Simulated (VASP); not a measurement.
# Mo18HS35N (a cell with a defect) in VASP: single point with PBE

Aim: the single point of Mo18HS35N (a cell with a defect) with PBE.

Everything below comes from runs of VASP 6.6.1. Logs are shortened: lines on timing, memory, paths and dates and some standing lists are left out, and cuts for length are marked.

### Step 1. The cell of the first run

The cell holds a defect, 55 atoms: a = 9.367 Å, b = 9.367 Å, c = 12.083 Å, α = 90.00°, β = 90.00°, γ = 120.00°.

### Step 2. Single point, PBE

INCAR reads:

```
  PREC = Accurate
  ENCUT = 520
  EDIFF = 1E-6
  ISMEAR = 0
  SIGMA = 0.01
  LREAL = Auto
  LASPH = T
  NELM = 120
  ALGO = Normal
  ISIF = 2
  LWAVE = F
  LCHARG = F
  GGA = PE
  NBANDS = 267
  GGA_COMPAT = F
```

KPOINTS reads:

```
Automatic mesh
0
Gamma
  1 1 1
  0.25 0.25 0.25
```

POSCAR reads:

```
Mo18HS35N
1.0
    9.3669867963      0.0000000847      0.0000000000
   -4.6834934715      8.1120484801      0.0000000000
    0.0000000000      0.0000000000     12.0827026882
Mo S N H
18 35 1 1
Direct
    0.2234822326      0.1129524953      0.2509803256
    0.1133658479      0.2222746718      0.7502230447
    0.2285363450      0.4486640538      0.2489604195
    0.1133294487      0.5557375561      0.7502940308
    0.2235730353      0.7792900977      0.2511300183
    0.1133069103      0.8889548020      0.7503268807
    0.5566404681      0.1125779202      0.2519296112
    0.4465688265      0.2222645052      0.7503280585
    0.5545621023      0.4483591350      0.2490813395
    0.4466646735      0.5556879787      0.7511949238
    0.5542543613      0.7744140526      0.2488914910
    0.4465614840      0.8889906363      0.7502973872
    0.8903298719      0.1126264328      0.2519671975
    0.7799858429      0.2223389941      0.7503045838
    0.8902532901      0.4462307594      0.2519298503
    0.7800326730      0.5557218911      0.7503105857
    0.8899778117      0.7794398445      0.2510008009
    0.7800473254      0.8889590774      0.7502522786
    0.2241661682      0.1116558114      0.6195435562
    0.1165760023      0.2274701468      0.3814676643
    0.2238869411      0.1114742099      0.8811045744
    0.1121780232      0.2236671100      0.1205429477
    0.2247914409      0.4454274922      0.6197667503
    0.1162208860      0.5563878921      0.3814801147
    0.2234618095      0.4445848267      0.8812439211
    0.1122180136      0.5563764207      0.1205779046
    0.2240880113      0.7783062298      0.6195592717
    0.1126841840      0.8901396294      0.3817947718
    0.2239460294      0.7782229700      0.8811297790
    0.1127605646      0.8901464359      0.1202616302
    0.5573609627      0.1116646210      0.6195969616
    0.4460725696      0.2271247949      0.3814473725
    0.5573575102      0.1115833896      0.8810904497
    0.4467521325      0.2233476882      0.1205884054
    0.5570772609      0.4453145898      0.6199478761
    0.5576131663      0.4446337014      0.8813270079
    0.4462175564      0.5566686226      0.1138834179
    0.5569955762      0.7776374520      0.6198062707
    0.4463216807      0.8864959265      0.3814599363
    0.5576157654      0.7788035887      0.8812436723
    0.4464857568      0.8906950271      0.1205673885
    0.8907415522      0.1116371188      0.6194980990
    0.7794113905      0.2233325696      0.3825270702
    0.8906764108      0.1116001357      0.8810131849
    0.7794809193      0.2234188357      0.1216854996
    0.8907620548      0.4450201692      0.6195880332
    0.7756902668      0.5567149646      0.3814528619
    0.8906746032      0.4448873264      0.8810891795
    0.7796386585      0.5562683087      0.1206071457
    0.8906850419      0.7782245375      0.6195280072
    0.7752851810      0.8862142930      0.3814362869
    0.8906869176      0.7783115111      0.8811179812
    0.7793338840      0.8907582585      0.1205343156
    0.4460398733      0.5566117766      0.3415817321
    0.4457046840      0.5565860476      0.4262421304
```

Potentials or basis: VASP PAW PBE potentials, release 64 (Mo_sv, S, N, H).

Started as:

```bash
> cat potpaw_PBE.64/Mo_sv/POTCAR potpaw_PBE.64/S/POTCAR potpaw_PBE.64/N/POTCAR potpaw_PBE.64/H/POTCAR > POTCAR
> mpirun -np 1 vasp_std > vasp.out
```

OUTCAR:

```text
PREC = Accurate
   ENCUT = 520
   EDIFF = 1E-6
   ISMEAR = 0
   LREAL = Auto
   LASPH = T
   NELM = 120
   ISIF = 2
   GGA = PE

 ion  position               nearest neighbor table
   1  0.223  0.113  0.251-  20 2.39  22 2.39  32 2.40  30 2.40  34 2.40  28 2.40  13 3.12   3 3.12
                             9 3.12   7 3.12  17 3.12   5 3.13
   2  0.113  0.222  0.750-  19 2.39  21 2.39  42 2.40  25 2.40  44 2.40  23 2.40   8 3.12   6 3.12
                            18 3.12  10 3.12  14 3.12   4 3.12
   3  0.229  0.449  0.249-  54 2.09  26 2.39  22 2.40  24 2.40  37 2.40  20 2.40  11 3.05   9 3.06
                             5 3.12   1 3.12  15 3.16  13 3.16
   4  0.113  0.556  0.750-  23 2.39  25 2.39  46 2.40  27 2.40  29 2.40  48 2.40   6 3.12  12 3.12
                            16 3.12  10 3.12  14 3.12   2 3.12
   5  0.224  0.779  0.251-  28 2.39  30 2.39  39 2.40  24 2.40  26 2.40  41 2.40   3 3.12  11 3.12
                             7 3.12  15 3.12  17 3.13   1 3.13
   6  0.113  0.889  0.750-  29 2.39  27 2.39  21 2.40  52 2.40  50 2.40  19 2.40   4 3.12  12 3.12
                            16 3.12  18 3.12   8 3.12   2 3.12
   7  0.557  0.113  0.252-  34 2.39  45 2.40  43 2.40  41 2.40  32 2.41  39 2.41   5 3.12   1 3.12
                            15 3.13  13 3.13   9 3.16  11 3.16
   8  0.447  0.222  0.750-  31 2.39  33 2.39  19 2.40  35 2.40  36 2.40  21 2.40   2 3.12  12 3.12
                             6 3.12  10 3.12  14 3.12  16 3.12
   9  0.555  0.448  0.249-  54 2.08  34 2.40  49 2.40  37 2.40  47 2.40  32 2.40   3 3.06  11 3.06
[... 52 lines left out ...]
  52  0.891  0.778  0.881-  18 2.39  16 2.40   6 2.40
  53  0.779  0.891  0.121-  17 2.39  11 2.40  13 2.40
  54  0.446  0.557  0.342-  55 1.02   9 2.08   3 2.09  11 2.09
  55  0.446  0.557  0.426-  54 1.02

  LATTYP: Found a hexagonal cell.
 ALAT       =     9.3669867963
 C/A-ratio  =     1.2899241721

  Lattice vectors:

 A1 = (   9.3669867963,   0.0000000847,   0.0000000000)
 A2 = (  -4.6834934715,   8.1120484801,   0.0000000000)
 A3 = (   0.0000000000,   0.0000000000,  12.0827026882)

Analysis of symmetry for initial positions (statically):
=====================================================================
 Subroutine PRICEL returns:
 Original cell was already a primitive cell.

 Routine SETGRP: Setting up the symmetry group for a
 hexagonal supercell.

 Subroutine GETGRP returns: Found  1 space group operations
 (whereof  1 operations were pure point group operations)
 out of a pool of 24 trial point group operations.

The static configuration has the point symmetry C_1 .

Analysis of symmetry for dynamics (positions and initial velocities):
=====================================================================
 Subroutine PRICEL returns:
 Original cell was already a primitive cell.

 Routine SETGRP: Setting up the symmetry group for a
 hexagonal supercell.

 Subroutine GETGRP returns: Found  1 space group operations
 (whereof  1 operations were pure point group operations)
 out of a pool of 24 trial point group operations.

The dynamic configuration has the point symmetry C_1 .

 Subroutine INISYM returns: Found  1 space group operations
 (whereof  1 operations are pure point group operations),
 and found     1 'primitive' translations

----------------------------------------------------------------------------------------

                                     Primitive cell

  volume of cell :     918.1096

  direct lattice vectors                    reciprocal lattice vectors
     9.366986796  0.000000085  0.000000000     0.106757917  0.061636713  0.000000000
    -4.683493472  8.112048480  0.000000000    -0.000000001  0.123273424  0.000000000
     0.000000000  0.000000000 12.082702688     0.000000000  0.000000000  0.082762940

  length of vectors
     9.366986796  9.366986796 12.082702688     0.123273424  0.123273424  0.082762940

  position of ions in fractional coordinates (direct lattice)
     0.223482233  0.112952495  0.250980326
     0.113365848  0.222274672  0.750223045
     0.228536345  0.448664054  0.248960420
     0.113329449  0.555737556  0.750294031
     0.223573035  0.779290098  0.251130018
     0.113306910  0.888954802  0.750326881
[... 47 lines left out ...]
     0.446039873  0.556611777  0.341581732
     0.445704684  0.556586048  0.426242130

  ion indices of the primitive-cell ions
   primitive index   ion index
                 1           1
                 2           2
                 3           3
                 4           4
                 5           5
                 6           6
[... 47 lines left out ...]
                54          54
                55          55

----------------------------------------------------------------------------------------

 KPOINTS: Automatic mesh

Automatic generation of k-mesh.
 Grid dimensions read from file:
 generate k-points for:    1    1    1

 Generating k-lattice:

  Cartesian coordinates                     Fractional coordinates (reciprocal lattice)
     0.106757917  0.061636713  0.000000000     1.000000000  0.000000000  0.000000000
    -0.000000001  0.123273424  0.000000000     0.000000000  1.000000000  0.000000000
     0.000000000  0.000000000  0.082762940     0.000000000  0.000000000  1.000000000

  Length of vectors
     0.123273424  0.123273424  0.082762940

  Shift w.r.t. Gamma in fractional coordinates (k-lattice)
     0.250000000  0.250000000  0.250000000

 Subroutine IBZKPT returns following result:
 ===========================================

 Found      6 irreducible k-points:

 Following reciprocal coordinates:
            Coordinates               Weight
  0.250000  0.250000  0.250000      2.000000
 -0.250000  0.500000  0.250000      2.000000
  0.500000  0.250000  0.250000      2.000000
 -0.250000 -0.250000  0.250000      2.000000
  0.250000  0.500000  0.250000      2.000000
  0.500000 -0.250000  0.250000      2.000000
   k-points           NKPTS =      6   k-points in BZ     NKDIM =      6   number of bands    NBANDS=    267
   number of dos      NEDOS =    301   number of ions     NIONS =     55
   total plane-waves  NPLWV = 441000
   dimension x,y,z NGX =    70 NGY =   70 NGZ =   90
   dimension x,y,z NGXF=   140 NGYF=  140 NGZF=  180
   ions per type =              18  35   1   1
   NGX,Y,Z   is equivalent  to a cutoff of  12.42, 12.42, 12.38 a.u.
   NGXF,Y,Z  is equivalent  to a cutoff of  24.85, 24.85, 24.77 a.u.
 SYSTEM =  unknown system
   PREC   = accura    normal or accurate (medium, high low for compatibility)
   ISTART =      0    job   : 0-new  1-cont  2-samecut
   ICHARG =      2    charge: 1-file 2-atom 10-const
   ISPIN  =      1    spin polarized calculation?
   LNONCOLLINEAR =      F non collinear calculations
   LSORBIT =      F    spin-orbit coupling
   LASPH  =      T    aspherical Exc in radial PAW
   ENCUT  =  520.0 eV  38.22 Ry    6.18 a.u.  17.42 17.42 22.47*2*pi/ulx,y,z
   NELM   =    120;   NELMIN=  2; NELMDL= -5     # of ELM steps
   EDIFF  = 0.1E-05   stopping-criterion for ELM
   LREAL  =      T    real-space projection
   EDIFFG = 0.1E-04   stopping-criterion for IOM
   NSW    =      0    number of steps for IOM
   IBRION =     -1    ionic relax: 0-MD 1-quasi-New 2-CG
   NFREE  =      0    steps in history (QN), initial steepest desc. (CG)
   ISIF   =      2    stress and relaxation
   ISYM   =      2    0-nonsym 1-usesym 2-fastsym
   POTIM  = 0.5000    time-step for ionic-motion
   TEBEG  =    0.0;   TEEND  =   0.0 temperature during run
   PSTRESS=    0.0 pullay stress
   NELECT =     468.0000    total number of electrons
   NUPDOWN=      -1.0000    fix difference up-down
   EMIN   =  10.00;   EMAX   =-10.00  energy-range for DOS
   EFERMI =   0.00;   METHOD = LEGACY
   ISMEAR =     0;   SIGMA  =   0.01  broadening in eV -4-tet -1-fermi 0-gaus
   EFERMI_NEDOS =   21; number of points for ismear=-14 and -15
   IALGO  =     38    algorithm
   IMIX   =      4    mixing-type and parameters
     AMIX     =   0.40;   BMIX     =  1.00
     AMIX_MAG =   1.60;   BMIX_MAG =  1.00
  volume/ion in A,a.u.               =      16.69       112.65
  Fermi-wavevector in a.u.,A,eV,Ry     =   1.307752  2.471292 23.268878  1.710214
  Thomas-Fermi vector in A             =   2.438465
   LORBIT       =      0    0 simple, 1 ext, 2 COOP (PROOUT), +10 PAW based schemes
   GGA     = PE    functional components
   LHFCALC =     F    Hartree Fock is set to
   AEXX    =    0.0000 exact exchange contribution
   IVDW    =     0    specifies the selected vdW correction
   LEPSILON=     F    determine dielectric tensor
   LRPA    =     F    only Hartree local field effects (RPA)
 non-spin polarized calculation
 Gauss-broadening in eV      SIGMA  =   0.01
  energy-cutoff  :      520.00
  volume of cell :      918.11
 maximum number of plane-waves:     24710
 NGX is ok and might be reduce to    70
   NGX = 35   NGY = 35   NGZ = 45

 number of electron     468.0000015 magnetization

 Free energy of the ion-electron system (eV)
  ---------------------------------------------------
  ext. energy  EPLUGINS =         0.00000000
  ---------------------------------------------------
  free energy    TOTEN  =      -398.94077002 eV

  energy without entropy =     -398.94077002  energy(sigma->0) =     -398.94077002

 E-fermi :   7.4728     XC(G=0): -11.0877

 val. band max:        7.3908437263   @ k =  -0.2500  -0.2500   0.2500
 cond. band min:       9.0590333919   @ k =   0.5000  -0.2500   0.2500
 fundamental gap:      1.6681896656
 Fermi energy:         7.4727995088

 k-point     1 :       0.2500    0.2500    0.2500
  band No.  band energies     occupation
      1     -53.5010      2.00000
      2     -53.4960      2.00000
      3     -53.4912      2.00000
      4     -53.4899      2.00000
      5     -53.4725      2.00000
      6     -53.4709      2.00000
[... 1483 lines left out ...]
    245       9.6974      0.00000
    246       9.7073      0.00000
 [bands above 246 left out]

------------------------ aborting loop because EDIFF is reached ----------------------------------------

  FORCE on cell =-STRESS in cart. coord.  units (eV):
  Direction    XX          YY          ZZ          XY          YZ          ZX
  --------------------------------------------------------------------------------------
  -------------------------------------------------------------------------------------
  Total       31.8015145     31.0432566     22.1504388     -0.6255435      0.1735809      0.1163201
  in kB       55.4962769     54.1730541     38.6543505     -1.0916253      0.3029130      0.2029882
  external PRESSURE =      49.4412272 kB  Pullay stress =       0.0000000 kB

 VOLUME and BASIS-vectors are now :
 -----------------------------------------------------------------------------
  energy-cutoff  :      520.00
  volume of cell :      918.11
      direct lattice vectors                 reciprocal lattice vectors
     9.366986796  0.000000085  0.000000000     0.106757917  0.061636713  0.000000000
    -4.683493472  8.112048480  0.000000000    -0.000000001  0.123273424  0.000000000
     0.000000000  0.000000000 12.082702688     0.000000000  0.000000000  0.082762940

 POSITION                                       TOTAL-FORCE (eV/Angst)
 -----------------------------------------------------------------------------------
      1.56434      0.91628      3.03252         0.128751     -0.061172      0.006226
      0.02087      1.80310      9.06472        -0.114768      0.064081     -0.002388
      0.03938      3.63958      3.00811         0.075050     -0.109877     -0.013002
     -1.54124      4.50817      9.06558        -0.107982      0.065766     -0.003110
     -1.55559      6.32164      3.03433         0.092825     -0.058380     -0.005109
     -3.10207      7.21124      9.06598        -0.116959      0.068066     -0.000400
[... 47 lines left out ...]
      1.57116      4.51526      4.12723        -0.062843      0.055229      0.054717
      1.56814      4.51505      5.15016         0.002628      0.005149     -0.021127
 -----------------------------------------------------------------------------------
    total drift:                                0.005306      0.004866      0.006729

  FREE ENERGIE OF THE ION-ELECTRON SYSTEM (eV)
  ---------------------------------------------------
  free  energy   TOTEN  =      -398.9407700191 eV

  energy  without entropy=     -398.9407700191  energy(sigma->0) =     -398.94077002
```

Wall time 61 min (1 thread of Intel Xeon Platinum 8259CL at 2.50GHz (Skylake/Cascade Lake), shared host); peak memory 1.5 GiB.

Results:

```
Free energy            : -398.9408 eV
Pressure               : 4.9 GPa
Largest force          : 0.143 eV/Å
Band gap on the k mesh : 1.67 eV
```

Forces on the atoms (eV/Å):
```
Mo   0.129 -0.061  0.006
Mo  -0.115  0.064 -0.002
Mo   0.075 -0.110 -0.013
Mo  -0.108  0.066 -0.003
Mo   0.093 -0.058 -0.005
Mo  -0.117  0.068  0.000
Mo   0.099 -0.071  0.004
Mo  -0.113  0.062  0.003
Mo   0.091 -0.060 -0.036
Mo  -0.114  0.061 -0.005
Mo   0.126 -0.039  0.008
Mo  -0.113  0.064 -0.002
Mo   0.096 -0.067 -0.004
Mo  -0.109  0.062 -0.002
Mo   0.116 -0.057  0.003
Mo  -0.107  0.071  0.005
Mo   0.111 -0.089  0.006
Mo  -0.116  0.069 -0.006
S    0.046 -0.034  0.014
S   -0.058  0.024 -0.016
S    0.057 -0.027 -0.019
S   -0.049  0.014  0.021
S    0.053 -0.038  0.022
S   -0.038  0.048 -0.012
S    0.049 -0.027 -0.020
S   -0.058  0.022  0.022
S    0.053 -0.037  0.011
S   -0.052  0.037 -0.012
S    0.053 -0.027 -0.021
S   -0.051  0.031  0.018
S    0.052 -0.035  0.010
S   -0.036  0.033 -0.011
S    0.056 -0.028 -0.019
S   -0.057  0.030  0.016
S    0.054 -0.037  0.003
S    0.053 -0.026 -0.023
S   -0.044  0.025  0.021
S    0.056 -0.032  0.015
S   -0.051  0.018 -0.010
S    0.056 -0.026 -0.016
S   -0.048  0.037  0.018
S    0.057 -0.036  0.018
S   -0.054  0.036 -0.014
S    0.060 -0.030 -0.019
S   -0.053  0.030  0.019
S    0.051 -0.032  0.010
S   -0.044  0.025 -0.008
S    0.055 -0.030 -0.021
S   -0.060  0.028  0.015
S    0.053 -0.028  0.015
S   -0.043  0.047 -0.014
S    0.062 -0.028 -0.021
S   -0.042  0.035  0.018
N   -0.063  0.055  0.055
H    0.003  0.005 -0.021
```

Levels at points of the mesh, in eV from the valence-band top:
| k point | band 231 | band 232 | band 233 | band 234 | band 235 | band 236 | band 237 | band 238 |
| --- | --- | --- | --- | --- | --- | --- | --- | --- |
| (0.25, 0.25, 0.25) | -0.43 | -0.28 | -0.21 | 0.00 | 1.67 | 1.67 | 1.83 | 1.87 |
